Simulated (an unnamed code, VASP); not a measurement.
# Cross-check of HfO2 between VASP and the unnamed code, part 2 of 2

Wanted: the spread between two codes on one cell, functional and k mesh. The cell is taken from a series of runs on this material, whose earlier steps may have relaxed, scaled, displaced or heated it; both programs get it as it stands.

VASP 6.6.1 and the unnamed code.

So far: Set-up; VASP: zone-centre phonons, LDA.

## 2. VASP: zone-centre phonons, LDA (continued)

Level of this step: LDA; plane waves and PAW (O, Hf_pv) (VASP).

Numbers of over 12 decimals in the logs are rounded to 6 here.

From OUTCAR (step 2):

```text
ion  position               nearest neighbor table
   1  0.250  0.250  0.250-   3 2.21   3 2.21   3 2.21   3 2.21
   2  0.750  0.750  0.750-   3 2.21   3 2.21   3 2.21   3 2.21
   3  0.000  0.000  0.000-   2 2.21   2 2.21   2 2.21   1 2.21   2 2.21   1 2.21   1 2.21   1 2.21

  LATTYP: Found a body centered tetragonal cell.
 ALAT       =     3.6782293269
 C/A-ratio  =     1.3411359615

 Subroutine GETGRP returns: Found 16 space group operations
 (whereof 16 operations were pure point group operations)

The static configuration has the point symmetry D_4h.

 Found     59 irreducible k-points:

   k-points           NKPTS =     59   k-points in BZ     NKDIM =     59   number of bands    NBANDS=     17

   dimension x,y,z NGX =    30 NGY =   30 NGZ =   30
   dimension x,y,z NGXF=    60 NGYF=   60 NGZF=   60

   ENCUT  =  600.0 eV  44.10 Ry    6.64 a.u.   7.16  7.16  7.35*2*pi/ulx,y,z

   NELECT =      22.0000    total number of electrons

 k-points in reciprocal lattice and weights: Automatic mesh
   0.00000000  0.00000000  0.00000000       0.002
   0.12500000  0.00000000  0.00000000       0.016
   0.25000000  0.00000000  0.00000000       0.016
   0.37500000  0.00000000  0.00000000       0.016
   0.50000000  0.00000000  0.00000000       0.008
   0.12500000  0.12500000  0.00000000       0.004
   0.25000000  0.12500000  0.00000000       0.016
   0.37500000  0.12500000  0.00000000       0.016
   0.50000000  0.12500000  0.00000000       0.016
[...]
-0.37500000  0.12500000  0.50000000       0.008
  -0.25000000  0.25000000  0.50000000       0.004

 average (electrostatic) potential at core
       1 -70.8329       2 -70.8329       3 -38.0793

  Total       -5.6572560     -5.6572560     -0.6421815      0.0000000      0.0000000     -0.0000000
  in kB     -271.6171516   -271.6171516    -30.8325304      0.0000000      0.0000000     -0.0000000
  external PRESSURE =    -191.3556112 kB  Pullay stress =       0.0000000 kB

  energy-cutoff  :      600.00
  volume of cell :       33.37
      direct lattice vectors                 reciprocal lattice vectors
     0.000000000  2.600900900  2.466502812    -0.192241081  0.192241081  0.202716169
     2.600900900  0.000000000  2.466502812     0.192241081 -0.192241081  0.202716169
     2.600900900  2.600900900  0.000000000     0.192241081  0.192241081 -0.202716169

 POSITION                                       TOTAL-FORCE (eV/Angst)
 -----------------------------------------------------------------------------------
      1.30045      1.30045      1.23325        -0.000000     -0.000000     -0.000000
      3.90135      3.90135      3.69975         0.000000      0.000000     -0.000000
      0.00000      0.00000      0.00000        -0.000000     -0.000000      0.000000
 -----------------------------------------------------------------------------------
    total drift:                                0.000000     -0.000000      0.000000

 MACROSCOPIC STATIC DIELECTRIC TENSOR (including local field effects in DFT)
 ------------------------------------------------------
           5.539942     0.000000     0.000000
           0.000000     5.539942     0.000000
           0.000000     0.000000     5.183020
 ------------------------------------------------------

 PIEZOELECTRIC TENSOR (including local field effects)  for field in x, y, z        (C/m^2)
          XX          YY          ZZ          XY          YZ          ZX
  --------------------------------------------------------------------------------
  x     0.00000     0.00000     0.00000     0.00000     0.00000     0.00000
  y     0.00000     0.00000     0.00000     0.00000     0.00000     0.00000
  z     0.00000     0.00000     0.00000     0.00000     0.00000     0.00000

 BORN EFFECTIVE CHARGES (including local field effects) (in |e|, cummulative output)
 ---------------------------------------------------------------------------------
 ion    1
    1    -2.82898     0.00000     0.00000
    2     0.00000    -2.82898     0.00000
    3     0.00000     0.00000    -2.65352
 ion    2
    1    -2.82898     0.00000     0.00000
    2     0.00000    -2.82898     0.00000
    3     0.00000     0.00000    -2.65352
 ion    3
    1     5.65796     0.00000     0.00000
    2     0.00000     5.65796     0.00000
    3     0.00000     0.00000     5.30703

 Eigenvectors and eigenvalues of the dynamical matrix
 ----------------------------------------------------

   1 f  =   17.923198 THz   112.614776 2PiTHz  597.853539 cm-1    74.124358 meV
             X         Y         Z           dx          dy          dz
      1.300450  1.300450  1.233251     0.000000    0.000000    0.707107
      3.901351  3.901351  3.699754    -0.000000   -0.000000   -0.707107
      0.000000  0.000000  0.000000     0.000000   -0.000000    0.000000

   2 f  =   15.018086 THz    94.361420 2PiTHz  500.949442 cm-1    62.109787 meV
             X         Y         Z           dx          dy          dz
      1.300450  1.300450  1.233251    -0.676191    0.206800    0.000000
      3.901351  3.901351  3.699754     0.676191   -0.206800   -0.000000
      0.000000  0.000000  0.000000    -0.000000    0.000000    0.000000

   3 f  =   15.018086 THz    94.361420 2PiTHz  500.949442 cm-1    62.109787 meV
             X         Y         Z           dx          dy          dz
      1.300450  1.300450  1.233251     0.206800    0.676191   -0.000000
      3.901351  3.901351  3.699754    -0.206800   -0.676191    0.000000
      0.000000  0.000000  0.000000     0.000000   -0.000000   -0.000000

   4 f  =    5.370613 THz    33.744559 2PiTHz  179.144378 cm-1    22.211062 meV
             X         Y         Z           dx          dy          dz
      1.300450  1.300450  1.233251    -0.000000    0.000000   -0.651238
      3.901351  3.901351  3.699754    -0.000000    0.000000   -0.651238
      0.000000  0.000000  0.000000     0.000000   -0.000000    0.389589

   5 f  =    4.676167 THz    29.381223 2PiTHz  155.980137 cm-1    19.339064 meV
             X         Y         Z           dx          dy          dz
      1.300450  1.300450  1.233251     0.507204    0.408266   -0.000000
      3.901351  3.901351  3.699754     0.507204    0.408266    0.000000
      0.000000  0.000000  0.000000    -0.303832   -0.244565   -0.000000

   6 f  =    4.676167 THz    29.381223 2PiTHz  155.980137 cm-1    19.339064 meV
             X         Y         Z           dx          dy          dz
      1.300450  1.300450  1.233251     0.408266   -0.507204    0.000000
      3.901351  3.901351  3.699754     0.408266   -0.507204   -0.000000
      0.000000  0.000000  0.000000    -0.244565    0.303832    0.000000

   7 f/i=    0.000652 THz     0.004100 2PiTHz    0.021764 cm-1     0.002698 meV
             X         Y         Z           dx          dy          dz
      1.300450  1.300450  1.233251    -0.038967    0.273029    0.000000
      3.901351  3.901351  3.699754    -0.038967    0.273029    0.000000
      0.000000  0.000000  0.000000    -0.130099    0.911563    0.000000

   8 f/i=    0.000652 THz     0.004100 2PiTHz    0.021764 cm-1     0.002698 meV
             X         Y         Z           dx          dy          dz
      1.300450  1.300450  1.233251     0.273029    0.038967    0.000000
      3.901351  3.901351  3.699754     0.273029    0.038967    0.000000
      0.000000  0.000000  0.000000     0.911563    0.130099    0.000000

   9 f/i=    0.001847 THz     0.011606 2PiTHz    0.061615 cm-1     0.007639 meV
             X         Y         Z           dx          dy          dz
      1.300450  1.300450  1.233251    -0.000000   -0.000000    0.275481
      3.901351  3.901351  3.699754    -0.000000   -0.000000    0.275481
      0.000000  0.000000  0.000000    -0.000000   -0.000000    0.920989

 MACROSCOPIC STATIC DIELECTRIC TENSOR IONIC CONTRIBUTION
 ------------------------------------------------------
          71.472900     0.000000     0.000000
           0.000000    71.472900     0.000000
           0.000000     0.000000    47.737472
 ------------------------------------------------------

 ELASTIC MODULI CONTR FROM IONIC RELAXATION (kBar)
 Direction    XX          YY          ZZ          XY          YZ          ZX
 --------------------------------------------------------------------------------
 XX           0.0000      0.0000      0.0000      0.0000      0.0000      0.0000
 YY           0.0000      0.0000      0.0000      0.0000      0.0000      0.0000
 ZZ           0.0000      0.0000      0.0000      0.0000      0.0000      0.0000
 XY           0.0000      0.0000      0.0000   -124.9568      0.0000     -0.0000
 YZ           0.0000      0.0000      0.0000      0.0000   -110.7659      0.0000
 ZX           0.0000      0.0000      0.0000     -0.0000     -0.0000   -103.0519
 --------------------------------------------------------------------------------

 PIEZOELECTRIC TENSOR IONIC CONTR  for field in x, y, z        (C/m^2)
          XX          YY          ZZ          XY          YZ          ZX
  --------------------------------------------------------------------------------
  x     0.00000     0.00000     0.00000     0.00000     0.00000    -0.00000
  y     0.00000     0.00000     0.00000    -0.00000    -0.00000     0.00000
  z     0.00000     0.00000     0.00000    -0.00000    -0.00000     0.00000
```

## 3. The unnamed code: zone-centre phonons, LDA

The unnamed code runs on its PAW soft_1 files.

The same cell, functional (in two slightly different forms) and mesh now go to the unnamed code, which takes its cutoff from its data sets.

File input.yaml:

```yaml
crystal:
  lattice:
    - [0.0, 2.6009008998, 2.4665028125]
    - [2.6009008998, 0.0, 2.4665028125]
    - [2.6009008998, 2.6009008998, 0.0]
  atoms:
    - { symbol: O, position: [0.25, 0.25, 0.25] }
    - { symbol: O, position: [0.75, 0.75, 0.75] }
    - { symbol: Hf, position: [0.0, 0.0, 0.0] }
kpoints:
  mp_grid: { grid: [8, 8, 8] }
hamiltonian:
  xc: lda
  pseudopotentials: { kind: paw, paw: { folder: soft_1 }, xc_functional: pbe }
scf:
  occupations: { method: fixed }
output:
  eigenvalues: true
phonons:
  method: dfpt
  dielectric: true
  rigid_motions: translations
```

Command:

```bash
$ dft run input.yaml --threads 8 --pin off --max-ram 20480MiB --backend cpu --events-out ev --progress --plain --runs-dir out
```

What it wrote:

```text
Engine: dft, aarch64-unknown-linux-gnu
Pseudopotentials: kind: paw
Pseudopotential: O, paw, valence charge 6, recommended cutoff 420 eV (normal), soft_1/O.paw
Pseudopotential: Hf, paw, valence charge 26, recommended cutoff 420 eV (normal), soft_1/Hf.paw
Functional definition: SPW92
  exchange = slater_x
  correlation = pw_c
Crystal: 3 atoms, lattice volume = 33.370 Å³
Basis set: ecut = 420 eV, 645 PW (Γ), exchange–correlation on 60×60×60 points (8 copies of the dense FFT grid, shifted against one another)
Bands: 23, of which v1, the nominal top of the filled ones, is band 19 counted from 1 (18 counted from 0)
Symmetry: 16 space group operations
k-points: 260 of 512 (irreducible under 1 space group operation, time reversal used)
Non-local potential: O, projectors of the file, l = 0: 2, l = 1: 2, l = 2: 1
Non-local potential: Hf, projectors of the file, l = 0: 3, l = 1: 2, l = 2: 2, l = 3: 3
PAW form: soft (Blöchl's): semilocal exchange-correlation on the pseudo side does not see the compensation charge
PAW frozen core: O, regenerated for the run's functional, and the local potential with it (the file was generated under x = pbe(κ = 0.804, μ = 0.219515), c = pbe(β = 0.066725))
PAW frozen core: Hf, regenerated for the run's functional, and the local potential with it (the file was generated under x = pbe(κ = 0.804, μ = 0.219515), c = pbe(β = 0.066725))
PAW one-centre angular grid: O, 110 points (default); XC on 64 Gauss nodes
PAW one-centre angular grid: Hf, 590 points (default); XC on 64 Gauss nodes
Initial density: superposition of atomic densities (chi_scale 0.1, normalization cell, long waves kept (reshape's long-wave potential 0.00 eV rms))
Initial wavefunctions: pseudopotential atomic-orbital guess
Functional: x = slater, c = lda
SCF iter   1: F=—  HF=-16594.103062 eV  |F-HF|=—  |Δ(HF+E_count)|=         —  Δρ=9.08e-2  dr2=2.04e0  ethr=3.10e-3  ⟨swp⟩=4.0  Hψ=19590  notcnv=0  defer=515
preconditioner: auto → none  [insulator: Δε(μ)=2.177 eV  Ē_g=19.045 eV  n_scr=14 (ndim 8)  ℏωp=38.6 eV  f_vac=0.003  ε∞_Penn≈5.1]
SCF iter   2: F=—  HF=-16593.574234 eV  |F-HF|=—  |Δ(HF+E_count)|=   5.29e-1  Δρ=4.20e-2  dr2=5.49e-1  ethr=3.10e-3  ⟨swp⟩=2.2  Hψ=14106  notcnv=0  defer=457
SCF iter   3: F=—  HF=-16593.437651 eV  |F-HF|=—  |Δ(HF+E_count)|=   1.37e-1  Δρ=2.57e-2  dr2=1.12e-1  ethr=1.44e-3  ⟨swp⟩=2.0  Hψ=10380  notcnv=0  defer=520
SCF iter   4: F=—  HF=-16593.424072 eV  |F-HF|=—  |Δ(HF+E_count)|=   1.36e-2  Δρ=1.01e-2  dr2=1.66e-2  ethr=2.96e-4  ⟨swp⟩=2.0  Hψ=8526  notcnv=0  defer=520
SCF iter   5: F=—  HF=-16593.423028 eV  |F-HF|=—  |Δ(HF+E_count)|=   1.04e-3  Δρ=3.36e-3  dr2=1.47e-3  ethr=4.36e-5  ⟨swp⟩=2.0  Hψ=11472  notcnv=0  defer=520
SCF iter   6: F=—  HF=-16593.423247 eV  |F-HF|=—  |Δ(HF+E_count)|=   2.18e-4  Δρ=4.75e-4  dr2=2.38e-5  ethr=3.87e-6  ⟨swp⟩=2.1  Hψ=9808  notcnv=0  defer=520
SCF iter   7: F=—  HF=-16593.423265 eV  |F-HF|=—  |Δ(HF+E_count)|=   1.80e-5  Δρ=4.62e-5  dr2=2.52e-7  ethr=6.27e-8  ⟨swp⟩=2.1  Hψ=10449  notcnv=0  defer=35
SCF iter   8: F=—  HF=-16593.423265 eV  |F-HF|=—  |Δ(HF+E_count)|=   8.07e-7  Δρ=2.98e-6  dr2=1.11e-9  ethr=6.63e-10  ⟨swp⟩=2.1  Hψ=8166  notcnv=0  defer=2
SCF iter   9: F=-16593.423265 eV  HF=-16593.423265 eV  |F-HF|=3.64e-12  |Δ(HF+E_count)|=  4.47e-10  Δρ=5.58e-7  dr2=3.55e-11  ethr=1.00e-12  ⟨swp⟩=8.3  Hψ=40420  notcnv=0
SCF 1 converged in 9 iterations: F = -16593.423265 eV  dr2 = 3.55e-11
  greatest PAW one-centre occupation: 0.999 electrons in one spin orbital (limit 2), on the Hf atom at site 2 (counted from 0), in its partial waves of l = 3
NSCF: frozen V_eff on 3 k-points
DFPT response loops at Γ: preconditioner auto → none (the input reference at scf.mixing.eps_inf says where Resta's filter doesn't serve); β = 0.50; Broyden in place of MSR1
SCF converged after 9 iterations
Free energy (F): -16593.423265 eV
Harris-Foulkes:  -16593.423265 eV  (|F-HF|=3.64e-12)
Internal energy: -16593.423265 eV  (E = F + TS)
E sigma→0 (E₀):  -16593.423265 eV
Fermi energy:    14.376361 eV
--- Per-component energies (eV) ---
  E_band       = -25.833272
  E_kinetic    = 737.703369
  E_local      = -7058.147081  (includes V_loc(G=0)·N_el)
  E_nonlocal   = 186.009773
  E_hartree    = 3349.982568
  E_xc         = -404.071647
  E_vxc        = -434.662449  (∫ρ·V_xc dr)
  E_paw        = -7759.126138  (= ΣΔE_a)
  E_vpaw       = -156.704386  (= ΣTr[D̂ρ^β])
  E_aug_tail   = 0.001879  (compensation charges beyond the density's cutoff)
  E_ewald      = -5648.426919
  E_core_change = 2.650931  (= ΣΔE_core)
  E_smearing   = -0.000000  (= −TS)
  E_closure    = 0.000000  (closes the sum)
  Σ components = -16593.423265   (vs F -16593.423265, Δ=0.00e0)
--- Band table (eV; the first three rows and the last of 260) ---
  k-point 0: bands = [... 15 lower, 8.7190, 13.1451, 13.1451, 13.8544, 17.3314, 17.6981, 19.5705, 23.9797]
  k-point 1: bands = [... 15 lower, 9.1159, 12.7419, 12.8731, 13.4868, 17.6576, 17.9795, 20.1358, 23.3224]
  k-point 2: bands = [... 15 lower, 10.0738, 11.9188, 12.4063, 12.8191, 18.2008, 18.3331, 20.7320, 22.7904]
  k-point 259: bands = [... 15 lower, 10.9052, 11.2734, 12.1238, 12.2164, 18.2134, 18.4241, 20.6237, 22.6195]
--- Phonons (Γ-DFPT): 4 representative perturbations + reference, on 260 of 512 k-points (Σ response iterations 14) ---
  k mesh reduced under 1 symmetry operation, with k and −k counted as one. Each operation leaves every solved perturbation unchanged. A smaller set is not considered because the run solves the response to a homogeneous field
  ASR residual: 6.090e-5 → 0.000e0 eV/Å²; symmetrization residual: 5.602e-6 eV/Å²
  ASR residual per site (eV/Å²): 2.71e-5 2.71e-5 6.09e-5
  Γ frequencies (cm⁻¹): 0.00 0.00 0.00 164.63 164.63 185.53 505.28 505.28 600.03
  ε∞ (high-frequency dielectric tensor):
        5.584285     0.000000     0.000000
        0.000000     5.584285     0.000000
        0.000000     0.000000     5.221168
  ε⁰ (static dielectric tensor: ions relaxed, cell fixed):
       70.608047     0.000000    -0.000000
        0.000000    70.608047     0.000000
       -0.000000     0.000000    50.118128
  ε⁰ − ε∞ (ionic part):
       65.023762     0.000000    -0.000000
        0.000000    65.023762     0.000000
       -0.000000     0.000000    44.896960
  softest optical mode at Γ: 164.63 cm⁻¹; the repairs (sum rule, projections) moved no ω² at Γ by more than (1.15 cm⁻¹)²
  Born effective charges Z* (e; rows j = field, columns β = displacement):
    site 0:
        -2.84726    0.00000    0.00000
         0.00000   -2.84726    0.00000
         0.00000   -0.00000   -2.66641
    site 1:
        -2.84726    0.00000    0.00000
         0.00000   -2.84726   -0.00000
         0.00000    0.00000   -2.66641
    site 2:
         5.69452    0.00000    0.00000
         0.00000    5.69452    0.00000
         0.00000    0.00000    5.33281
  Z* charge neutrality: 2.705e-5 e pre-enforcement
  k-mesh period / interband length: 28.7 Å / 1.41 Å = 20.34 at k = (0.0000, 0.0000, 0.0000), direct gap 3.477 eV — 14 or more, which is no proof of convergence
  optical modes at Γ without the LO–TO term, one row a degenerate level:
      ω (cm⁻¹)  modes    IR ((D/Å)²/amu)
        164.63      2            55.1440
        185.53      1            24.1806
        505.28      2             0.0000
        600.03      1             0.0000
  optical modes at Γ + LO–TO along q̂ = [1.0000, 0.0000, 0.0000]:
      ω (cm⁻¹)  modes    IR ((D/Å)²/amu)
        164.63      1            27.5720
        185.53      1            24.1806
[...]
optical modes at Γ + LO–TO along q̂ = [0.0000, 1.0000, 0.0000]:
      ω (cm⁻¹)  modes    IR ((D/Å)²/amu)
[...]
185.53      1            24.1806
        505.28      2             0.0000
        585.38      1            27.5720
        600.03      1             0.0000
  optical modes at Γ + LO–TO along q̂ = [0.0000, 0.0000, 1.0000]:
      ω (cm⁻¹)  modes    IR ((D/Å)²/amu)
        164.63      2            55.1440
        505.28      2             0.0000
        574.83      1            24.1806
        600.03      1             0.0000
```

Run time: 45 s. Hardware: 8 threads of Arm Neoverse N1, shared host; peak memory 1.1 GiB.

In the SCF lines HF is the Harris–Foulkes energy and dr2 the Hartree energy of the density residual, in eV; the loop may stop once dr2 is under the threshold and the program's other checks hold. Hψ counts applications of the Hamiltonian.

## 4. Differences

Known differences besides the potentials themselves: fixed occupations in the unnamed code, narrow Gaussian smearing in VASP; the data sets hold 38 valence electrons in the unnamed code (on its PAW soft_1 files) and 22 in VASP; the cutoff is 420 eV in the unnamed code and 600 eV in VASP; VASP's log shows a relativistic correction to its local exchange, the unnamed code's none. Total energies have different zeros and are not compared.

The two programs side by side:

```tsv
quantity	unnamed code	VASP	difference
ε∞ xx	5.58	5.54	+0.80 %
ε∞ yy	5.58	5.54	+0.80 %
ε∞ zz	5.22	5.18	+0.74 %
Born charge of O1 (mean of the diagonal) (e)	-2.79	-2.77	-0.02
Born charge of Hf3 (mean of the diagonal) (e)	5.57	5.54	+0.03
optical mode 1 to 2 (cm⁻¹)	164.6	156.0	+5.55 %
optical mode 3 (cm⁻¹)	185.5	179.1	+3.56 %
optical mode 4 to 5 (cm⁻¹)	505.3	500.9	+0.86 %
optical mode 6 (cm⁻¹)	600.0	597.9	+0.36 %
```

Modes are paired by rising frequency, not by their patterns, so a pair may set unlike modes beside each other; they are those without the splitting of longitudinal modes.

## 5. Results

```yaml
r_m_s_difference_of_the_optical_zone_centre_modes_each_program_s_sorted_by_frequency_zone_centre_phonons_lda: 6.2 cm⁻¹
difference_in_optical_mode_1_to_2_zone_centre_phonons_lda: +5.5 %
```

In words: The r.m.s. difference of the optical zone-centre modes, each program's sorted by frequency is 6.2 cm⁻¹ (zone-centre phonons, LDA). The data sets hold unlike numbers of valence electrons (38 in the unnamed code and 22 in VASP), so part of the differences may come from the potentials. Among the rows given in per cent, the largest difference of the zone-centre phonons, LDA pair is in optical mode 1 to 2, +5.5 %. How closely two codes agree says nothing of how well the functional describes the real material.

[Lines on the potential files, build, host, timing and source positions are cut from VASP's logs without a mark.]

[Logs are printed without paths, hosts, clocks, repeated set-up lines and the standing remarks that a program may print on its own settings, such as how far it seeks lower states.]

[Hosts, paths, dates, database ids (printed as entryN), source tags and the programs' standing remarks are cut or masked in the printed files.]

[VASP runs that did not converge can be left out without a line of their own.]
